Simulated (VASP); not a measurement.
# K4Ta4NO11 (a cell with a defect) in VASP: a series of runs

Runs on K4Ta4NO11 (a cell with a defect). Level: PBE. Tasks: relaxation of the atoms, single point.

Everything below comes from runs of VASP 6.6.1. Logs are shortened: lines on timing, memory, paths and dates and some standing lists are left out, and cuts for length are marked.

**1. The cell of the first run**

The cell holds a defect, 20 atoms: a = 6.908 Å, b = 6.908 Å, c = 6.908 Å, α = 109.47°, β = 70.53°, γ = 70.53°.

**2. Relaxation of the atoms, PBE, collinear spin, ferromagnetic start**

Contents of INCAR:

```
PREC = Accurate
ENCUT = 520
EDIFF = 1E-6
ISMEAR = -1
SIGMA = 0.01
LREAL = Auto
LASPH = True
NELM = 150
ALGO = Normal
ISIF = 2
LWAVE = False
LCHARG = False
ISPIN = 2
MAGMOM = 0 0 0 0 0 0 0 0 0 0 0 0 0 0 0 0 0 0 0 1
LORBIT = 11
NUPDOWN = 1.0
LMAXMIX = 4
GGA = PE
IBRION = 2
NSW = 60
EDIFFG = -0.03
KPAR = 2
NCORE = 4
```

Contents of KPOINTS:

```
regular mesh
0
Gamma
  2 2 2
```

Contents of POSCAR:

```
K4Ta4NO11
1.0
   -3.9883000000     -3.9883000000     -3.9883000000
   -3.9883000000     -3.9883000000      3.9883000000
   -3.9883000000      3.9883000000     -3.9883000000
Ta K O N
4 4 11 1
Direct
    0.5000000000      0.5000000000      0.0000000000
    0.5000000000      0.0000000000      0.5000000000
    0.0000000000      0.5000000000      0.5000000000
    0.0000000000      0.0000000000      0.0000000000
    0.0000000000      0.5000000000      0.0000000000
    0.0000000000      0.0000000000      0.5000000000
    0.5000000000      0.5000000000      0.5000000000
    0.5000000000      0.0000000000      0.0000000000
    0.2500000000      0.7500000000      0.0000000000
    0.2500000000      0.2500000000      0.5000000000
    0.7500000000      0.7500000000      0.5000000000
    0.7500000000      0.2500000000      0.0000000000
    0.2500000000      0.5000000000      0.2500000000
    0.2500000000      0.0000000000      0.7500000000
    0.7500000000      0.5000000000      0.7500000000
    0.7500000000      0.0000000000      0.2500000000
    0.5000000000      0.2500000000      0.7500000000
    0.5000000000      0.7500000000      0.2500000000
    0.0000000000      0.7500000000      0.7500000000
   -0.0062683300      0.2462390000      0.2474926700
```

Potentials or basis: VASP PAW PBE potentials, release 64 (Ta_pv, K_sv, O, N).

Command:

```bash
> cat potpaw_PBE.64/Ta_pv/POTCAR potpaw_PBE.64/K_sv/POTCAR potpaw_PBE.64/O/POTCAR potpaw_PBE.64/N/POTCAR > POTCAR
> mpirun -np 8 vasp_std > vasp.out
```

OUTCAR:

```text
PREC = Accurate
   ENCUT = 520
   EDIFF = 1E-6
   ISMEAR = -1
   LREAL = Auto
   LASPH = True
   NELM = 150
   ISIF = 2
   ISPIN = 2
   LORBIT = 11
   NUPDOWN = 1.0
   GGA = PE
   IBRION = 2
   NSW = 60
   EDIFFG = -0.03

 ion  position               nearest neighbor table
   1  0.500  0.500  0.000-   9 1.99  12 1.99  13 1.99  15 1.99  17 1.99  18 1.99   5 3.45   7 3.45
                             8 3.45   7 3.45   8 3.45   6 3.45   5 3.45   6 3.45
   2  0.500  0.000  0.500-  10 1.99  11 1.99  14 1.99  16 1.99  17 1.99  18 1.99   6 3.45   7 3.45
                             8 3.45   8 3.45   7 3.45   5 3.45   5 3.45   6 3.45
   3  0.000  0.500  0.500-  10 1.99  11 1.99  13 1.99  15 1.99  19 1.99  20 2.04   5 3.45   6 3.45
                             7 3.45   5 3.45   6 3.45   8 3.45   7 3.45   8 3.45
   4  0.000  0.000  0.000-  20 1.94  12 1.99  14 1.99  16 1.99  19 1.99   9 1.99   5 3.45   6 3.45
                             8 3.45   6 3.45   5 3.45   7 3.45   7 3.45   8 3.45
   5  0.000  0.500  0.000-   9 2.82  11 2.82  12 2.82  13 2.82  15 2.82  16 2.82  17 2.82  19 2.82
                            10 2.82  14 2.82  18 2.82   3 3.45   4 3.45   4 3.45   1 3.45   2 3.45
   6  0.000  0.000  0.500-  10 2.82  11 2.82  12 2.82  14 2.82  15 2.82  16 2.82  18 2.82  19 2.82
                             9 2.82  13 2.82  17 2.82   4 3.45   4 3.45   3 3.45   2 3.45   1 3.45
   7  0.500  0.500  0.500-  20 2.79  10 2.82  11 2.82  13 2.82  14 2.82  15 2.82  17 2.82  18 2.82
                             9 2.82  12 2.82  16 2.82  19 2.82   1 3.45   1 3.45   2 3.45   2 3.45
   8  0.500  0.000  0.000-   9 2.82  10 2.82  12 2.82  13 2.82  14 2.82  16 2.82  17 2.82  18 2.82
                            19 2.82  11 2.82  15 2.82   4 3.45   2 3.45   1 3.45   1 3.45   2 3.45
   9  0.250  0.750  0.000-   1 1.99   4 1.99   5 2.82   6 2.82   8 2.82   7 2.82
  10  0.250  0.250  0.500-   2 1.99   3 1.99   5 2.82   6 2.82   7 2.82   8 2.82
  11  0.750  0.750  0.500-   2 1.99   3 1.99   6 2.82   7 2.82   8 2.82   5 2.82
  12  0.750  0.250  0.000-   1 1.99   4 1.99   5 2.82   7 2.82   8 2.82   6 2.82
  13  0.250  0.500  0.250-   1 1.99   3 1.99   5 2.82   6 2.82   7 2.82   8 2.82
  14  0.250  0.000  0.750-   2 1.99   4 1.99   5 2.82   6 2.82   8 2.82   7 2.82
  15  0.750  0.500  0.750-   1 1.99   3 1.99   5 2.82   7 2.82   8 2.82   6 2.82
  16  0.750  0.000  0.250-   2 1.99   4 1.99   6 2.82   7 2.82   8 2.82   5 2.82
  17  0.500  0.250  0.750-   1 1.99   2 1.99   6 2.82   7 2.82   8 2.82   5 2.82
  18  0.500  0.750  0.250-   1 1.99   2 1.99   5 2.82   7 2.82   8 2.82   6 2.82
  19  0.000  0.750  0.750-   3 1.99   4 1.99   5 2.82   6 2.82   7 2.82   8 2.82
  20  0.994  0.246  0.247-   4 1.94   3 2.04   7 2.79

  LATTYP: Found a body centered cubic cell.
 ALAT       =     7.9766000000

  Lattice vectors:

 A1 = (   3.9883000000,   3.9883000000,  -3.9883000000)
 A2 = (  -3.9883000000,  -3.9883000000,  -3.9883000000)
 A3 = (  -3.9883000000,   3.9883000000,   3.9883000000)

Analysis of symmetry for initial positions (statically):
=====================================================================
 Subroutine PRICEL returns:
 Original cell was already a primitive cell.

 Routine SETGRP: Setting up the symmetry group for a
 body centered cubic supercell.

 Subroutine GETGRP returns: Found  1 space group operations
 (whereof  1 operations were pure point group operations)
 out of a pool of 48 trial point group operations.

The static configuration has the point symmetry C_1 .

Analysis of symmetry for dynamics (positions and initial velocities):
=====================================================================
[... 355 lines left out ...]

 number of electron     151.0000005 magnetization       1.0000000

------------------------ aborting loop because EDIFF is reached ----------------------------------------
[... 103 lines left out ...]
--------------------------------------- Ionic step       40  -------------------------------------------

 number of electron     151.0000006 magnetization       1.0000000

 Free energy of the ion-electron system (eV)
  ---------------------------------------------------
  ext. energy  EPLUGINS =         0.00000000
  ---------------------------------------------------
  free energy    TOTEN  =      -162.09317953 eV

  energy without entropy =     -162.09317172  energy(sigma->0) =     -162.09317562

 E-fermi :   2.5227     XC(G=0): -10.8848

 val. band max:        2.4423863587   @ k =   0.0000   0.0000   0.0000
 cond. band min:       2.6096985700   @ k =   0.0000   0.5000   0.0000
 fundamental gap:      0.1673122114
 Fermi energy:         2.5360838266

 spin component 1

 k-point     1 :       0.0000    0.0000    0.0000
  band No.  band energies     occupation
      1     -32.3420      1.00000
      2     -32.3399      1.00000
      3     -32.3378      1.00000
      4     -32.3032      1.00000
      5     -32.3009      1.00000
      6     -32.2514      1.00000
[... 709 lines left out ...]
     86       8.3152      0.00000
     87       8.3595      0.00000
 Fermi energy:         2.5226964758

 spin component 2

 k-point     1 :       0.0000    0.0000    0.0000
  band No.  band energies     occupation
      1     -32.3452      1.00000
      2     -32.3418      1.00000
      3     -32.3397      1.00000
      4     -32.3062      1.00000
      5     -32.3039      1.00000
      6     -32.2550      1.00000
[... 709 lines left out ...]
     86       8.3601      0.00000
     87       8.4490      0.00000
 [bands above 87 left out]

------------------------ aborting loop because EDIFF is reached ----------------------------------------

  FORCE on cell =-STRESS in cart. coord.  units (eV):
  Direction    XX          YY          ZZ          XY          YZ          ZX
  --------------------------------------------------------------------------------------
  -------------------------------------------------------------------------------------
  Total       15.5699067     11.5745738     14.0231662     -0.0035263      0.1015703      0.0011328
  in kB       98.3044428     73.0789240     88.5387155     -0.0222643      0.6412891      0.0071522
  external PRESSURE =      86.6406941 kB  Pullay stress =       0.0000000 kB
[... 35 lines left out ...]
  FREE ENERGIE OF THE ION-ELECTRON SYSTEM (eV)
  ---------------------------------------------------
  free  energy   TOTEN  =      -162.0931795335 eV

  energy  without entropy=     -162.0931717150  energy(sigma->0) =     -162.09317562

 reached required accuracy - stopping structural energy minimisation

 total charge

# of ion       s       p       d       tot
------------------------------------------
    1        0.350   6.361   2.082   8.792
    2        0.350   6.361   2.082   8.792
    3        0.359   6.369   2.113   8.841
    4        0.359   6.369   2.113   8.841
    5        1.962   5.607   0.050   7.620
    6        1.962   5.607   0.050   7.619
[... 12 lines left out ...]
   19        1.566   3.532   0.000   5.098
   20        1.286   2.409   0.000   3.694
--------------------------------------------------
tot         27.754  89.026   8.589 125.369

 magnetization (x)

# of ion       s       p       d       tot
------------------------------------------
    1       -0.000   0.000  -0.005  -0.005
    2       -0.000   0.000  -0.005  -0.004
    3       -0.002  -0.002  -0.019  -0.023
    4       -0.002  -0.002  -0.019  -0.023
    5        0.000   0.001   0.001   0.002
    6        0.000   0.001   0.001   0.002
[... 12 lines left out ...]
   19       -0.000  -0.003   0.000  -0.003
   20        0.013   0.459   0.000   0.472
--------------------------------------------------
tot          0.016   0.727  -0.045   0.698
```

OSZICAR:

```text
N       E                     dE             d eps       ncg     rms          rms(c)
DAV:   1     0.147635135004E+04    0.14764E+04   -0.82478E+04  2928   0.168E+03
DAV:   2    -0.621423306670E+02   -0.15385E+04   -0.14953E+04  3439   0.490E+02
[... 346 lines left out ...]
       N       E                     dE             d eps       ncg     rms          rms(c)
DAV:   1    -0.162092966146E+03    0.51795E-04   -0.64288E-02  2924   0.101E+00    0.488E-02
DAV:   2    -0.162093187161E+03   -0.22102E-03   -0.26053E-03  2965   0.201E-01    0.285E-02
DAV:   3    -0.162093183170E+03    0.39917E-05   -0.60680E-05  3784   0.309E-02    0.184E-02
DAV:   4    -0.162093180129E+03    0.30404E-05   -0.25754E-05  3152   0.205E-02    0.782E-03
DAV:   5    -0.162093179533E+03    0.59584E-06   -0.38224E-06  2856   0.102E-02
  40 F= -.16209318E+03 E0= -.16209318E+03  d E =-.161460E-03  mag=     1.0000
```

CONTCAR:

```text
K4Ta4NO11
   1.00000000000000
    -3.9883000000000002   -3.9883000000000002   -3.9883000000000002
    -3.9883000000000002   -3.9883000000000002    3.9883000000000002
    -3.9883000000000002    3.9883000000000002   -3.9883000000000002
  Ta              K               O               N
     4     4    11     1
Direct
     0.5099610728617281    0.4919806233320080    0.9927258460025377
     0.5100252819786243    0.9962587689118451    0.4970237420673750
     0.0102898418647997    0.4954072013162248    0.4977175277677514
     0.0103249124718403    0.9913701569760144    0.9937351221725210
     0.9996503600846193    0.5003556784000686    0.9991509847902985
     0.0070511953561612    0.9948970830495032    0.4971767483460091
[... 12 lines left out ...]
     0.9857933279379584    0.7568917467801388    0.7567351833695086
     0.9899298869882230    0.2554354572744605    0.2541510009918188

  0.00000000E+00  0.00000000E+00  0.00000000E+00
  0.00000000E+00  0.00000000E+00  0.00000000E+00
  0.00000000E+00  0.00000000E+00  0.00000000E+00
  0.00000000E+00  0.00000000E+00  0.00000000E+00
  0.00000000E+00  0.00000000E+00  0.00000000E+00
  0.00000000E+00  0.00000000E+00  0.00000000E+00
[... 12 lines left out ...]
  0.00000000E+00  0.00000000E+00  0.00000000E+00
  0.00000000E+00  0.00000000E+00  0.00000000E+00
```

Wall time 42 min (8 MPI ranks of Intel Xeon Platinum 8488C (Sapphire Rapids), shared host); peak memory 0.29 GiB.

Results:

| Item | Value |
| --- | --- |
| Free energy | -162.0932 eV |
| Energy gained by relaxing | 4.7 meV/atom |
| Ionic steps | 40 |
| Pressure after relaxing | 8.7 GPa |
| Largest force after relaxing | 0.019 eV/Å |
| Net moment | 1.00 μB per cell |
| Site moments | Ta -0.01, -0.00, -0.02 (each value once); K +0.00; O -0.00, +0.00, +0.06, +0.02, +0.01 (each value once); N +0.47 μB |
| Valence electrons inside the program's atomic spheres | Ta 8.79, 8.84 (each value once); K 7.62; O 5.09, 5.08, 5.10 (each value once); N 3.69 |

Forces on the atoms (eV/Å):
```
Ta  -0.005  0.009 -0.003
Ta   0.002  0.011  0.014
Ta  -0.004  0.005 -0.002
Ta   0.009  0.003  0.013
K   -0.004  0.001 -0.009
K   -0.005  0.005 -0.005
K   -0.001  0.007 -0.002
K   -0.004  0.001 -0.004
O   -0.009 -0.003  0.003
O    0.010 -0.003  0.001
O   -0.002 -0.005 -0.006
O    0.005 -0.005 -0.004
O   -0.002 -0.004  0.000
O    0.004 -0.011 -0.001
O   -0.012  0.001  0.003
O    0.011  0.011  0.000
O    0.000  0.004 -0.011
O    0.009 -0.012  0.010
O   -0.007 -0.005  0.004
N    0.006 -0.009 -0.001
```

Stress tensor (GPa, compression positive):
```
9.83 0.00 0.00
0.00 7.31 0.06
0.00 0.06 8.85
```

The path:
```csv
step,energy change (eV),largest force (eV/Å),pressure (GPa)
1,0.0000,1.6059,8.43
2,0.0121,1.3743,8.55
3,-0.0533,0.2416,8.40
4,-0.0620,0.1010,8.42
5,-0.0622,0.1183,8.42
6,-0.0656,0.0755,8.42
7,-0.0677,0.1088,8.42
8,-0.0692,0.0834,8.41
9,-0.0692,0.0681,8.41
10,-0.0698,0.0644,8.39
11,-0.0698,0.0390,8.40
12,-0.0702,0.0303,8.40
13,-0.0708,0.0804,8.42
14,-0.0730,0.1825,8.49
15,-0.0659,0.4339,8.57
16,-0.0731,0.1888,8.50
17,-0.0732,0.1900,8.50
18,-0.0733,0.1939,8.50
19,-0.0735,0.2018,8.50
20,-0.0738,0.2170,8.51
21,-0.0736,0.2486,8.53
22,-0.0738,0.2263,8.52
23,-0.0742,0.2209,8.52
24,-0.0752,0.2061,8.52
25,-0.0769,0.1826,8.53
26,-0.0792,0.1650,8.54
27,-0.0794,0.2549,8.57
28,-0.0801,0.1967,8.56
29,-0.0817,0.1848,8.56
30,-0.0857,0.1468,8.57
31,-0.0885,0.1896,8.61
32,-0.0906,0.0948,8.61
33,-0.0908,0.0933,8.61
34,-0.0919,0.0610,8.62
35,-0.0929,0.0740,8.61
36,-0.0937,0.0526,8.62
37,-0.0940,0.0577,8.62
38,-0.0945,0.0403,8.64
39,-0.0947,0.0459,8.66
40,-0.0948,0.0187,8.66
```

Final structure:
```xyz
20
Lattice="-3.9883 -3.9883 -3.9883 -3.9883 -3.9883 3.9883 -3.9883 3.9883 -3.9883" Properties=species:S:1:pos:R:3 pbc="T T T"
Ta   -7.9553   -0.0368   -4.0310
Ta   -7.9898   -4.0252   -0.0430
Ta   -4.0019   -0.0318   -0.0503
Ta   -7.9584   -0.0317   -0.0506
K    -9.9674   -1.9976   -5.9763
K    -5.9790   -2.0132    1.9569
K    -5.9789   -2.0162   -1.9835
K    -9.9671   -1.9994   -2.0265
O    -7.9269    0.0131   -1.9989
O    -4.0346    0.0129   -1.9987
O    -8.0156   -3.9762   -1.9643
O    -7.9341    0.0119   -5.9528
O    -3.9455   -1.9746    0.0154
O    -4.0272    2.0140   -3.9729
O    -7.9228   -1.9946   -3.9734
O    -4.0377   -1.9950   -3.9735
O    -5.9802    0.0237   -3.9642
O    -5.9808   -3.9743    0.0219
O    -9.9684   -3.9323   -3.9310
N    -5.9805   -3.9533   -3.9430
```

Caveat: the k points lie up to 0.56 Å⁻¹ apart; spin-orbit coupling is left out, which moves the levels of the heavy elements; the total moment is fixed, so each spin has its own Fermi level and the state may be an excited one.

**3. Single point, PBE, collinear spin, ferromagnetic start**

Contents of INCAR:

```
SYSTEM = K4Ta4NO11
PREC = Accurate
ENCUT = 520
EDIFF = 1E-6
ISMEAR = -1
SIGMA = 0.01
LREAL = Auto
LASPH = .True.
NELM = 150
ALGO = Normal
ISIF = 2
LWAVE = .False.
LCHARG = .True.
ISPIN = 2
MAGMOM = 0 0 0 0 0 0 0 0 0 0 0 0 0 0 0 0 0 0 0 1
LORBIT = 11
NUPDOWN = 1.0
LMAXMIX = 4
GGA = PE
LELF = .True.
LVHAR = .True.
NBANDS = 96
```

Contents of KPOINTS:

```
Automatic mesh
0
Gamma
  2 2 2
  0 0 0
```

Contents of POSCAR:

```
K4Ta4NO11
1.0
   -3.9883000000     -3.9883000000     -3.9883000000
   -3.9883000000     -3.9883000000      3.9883000000
   -3.9883000000      3.9883000000     -3.9883000000
Ta K O N
4 4 11 1
Direct
    0.5109628474      0.4966939600     -0.0043516366
    0.5109301262     -0.0075231529      0.4914940881
    0.0113988720      0.4976177122      0.4948639286
    0.0113361196     -0.0067300381     -0.0094661604
    0.0071593633      0.4972018122     -0.0050253100
    0.0002375772     -0.0008299478      0.4999464863
    0.5021911842      0.4967616916      0.5003926224
    0.5048220575     -0.0010887911     -0.0043882821
    0.2452591614      0.7571597545      0.0065957005
    0.2452844493      0.2475184449      0.4969791907
    0.7474760391      0.7437255023      0.4960244209
    0.7475181122      0.2558578083      0.0081933883
    0.2481807993      0.5078339839      0.2557085524
    0.2482031063     -0.0044570658      0.7433879007
    0.7443696567      0.5061831080      0.7589237906
    0.7443134150     -0.0038726887      0.2489176407
    0.4950660543      0.2512696585      0.7530276557
    0.4938073675      0.7527881141      0.2528320192
   -0.0146707799      0.7563942694      0.7576800148
   -0.0101138587      0.2537348646      0.2557566592
```

Potentials or basis: VASP PAW PBE potentials, release 64 (Ta_pv, K_sv, O, N).

Command:

```bash
> cat potpaw_PBE.64/Ta_pv/POTCAR potpaw_PBE.64/K_sv/POTCAR potpaw_PBE.64/O/POTCAR potpaw_PBE.64/N/POTCAR > POTCAR
> mpirun -np 1 vasp_std > vasp.out
```

Wall time 12 min (1 thread of Intel Xeon Platinum 8559C (Emerald Rapids), shared host); peak memory 0.67 GiB.

Results (log left out):

```
Free energy                                           : -162.0919 eV
Pressure                                              : 8.8 GPa
Largest force                                         : 0.077 eV/Å
Net moment                                            : 1.00 μB per cell
Site moments                                          : Ta -0.00, -0.02 (each value once); K +0.00; O +0.06, -0.00, +0.00, +0.01, +0.02 (each value once); N +0.47 μB
Valence electrons inside the program's atomic spheres : Ta 8.80, 8.85 (each value once); K 7.62; O 5.08, 5.09, 5.10 (each value once); N 3.69
```

Forces on the atoms (eV/Å):
```
Ta   0.007  0.055  0.029
Ta  -0.014  0.054  0.030
Ta   0.028  0.049  0.034
Ta  -0.016  0.047  0.033
K    0.000 -0.004  0.000
K   -0.003  0.001  0.003
K    0.000  0.009  0.002
K    0.000 -0.006  0.001
O   -0.004  0.005 -0.046
O    0.003  0.004 -0.035
O    0.002  0.001 -0.041
O   -0.002 -0.001 -0.026
O    0.003 -0.049  0.000
O   -0.002 -0.036  0.000
O    0.002 -0.062  0.003
O   -0.002 -0.077  0.002
O   -0.008  0.003  0.001
O    0.013  0.003  0.002
O    0.000  0.002  0.007
N   -0.008  0.001  0.001
```

Stress tensor (GPa, compression positive):
```
9.74 0.00 0.00
0.00 9.22 0.06
0.00 0.06 7.40
```

Caveat: the k points lie up to 0.56 Å⁻¹ apart; spin-orbit coupling is left out, which moves the levels of the heavy elements; the total moment is fixed, so each spin has its own Fermi level and the state may be an excited one.
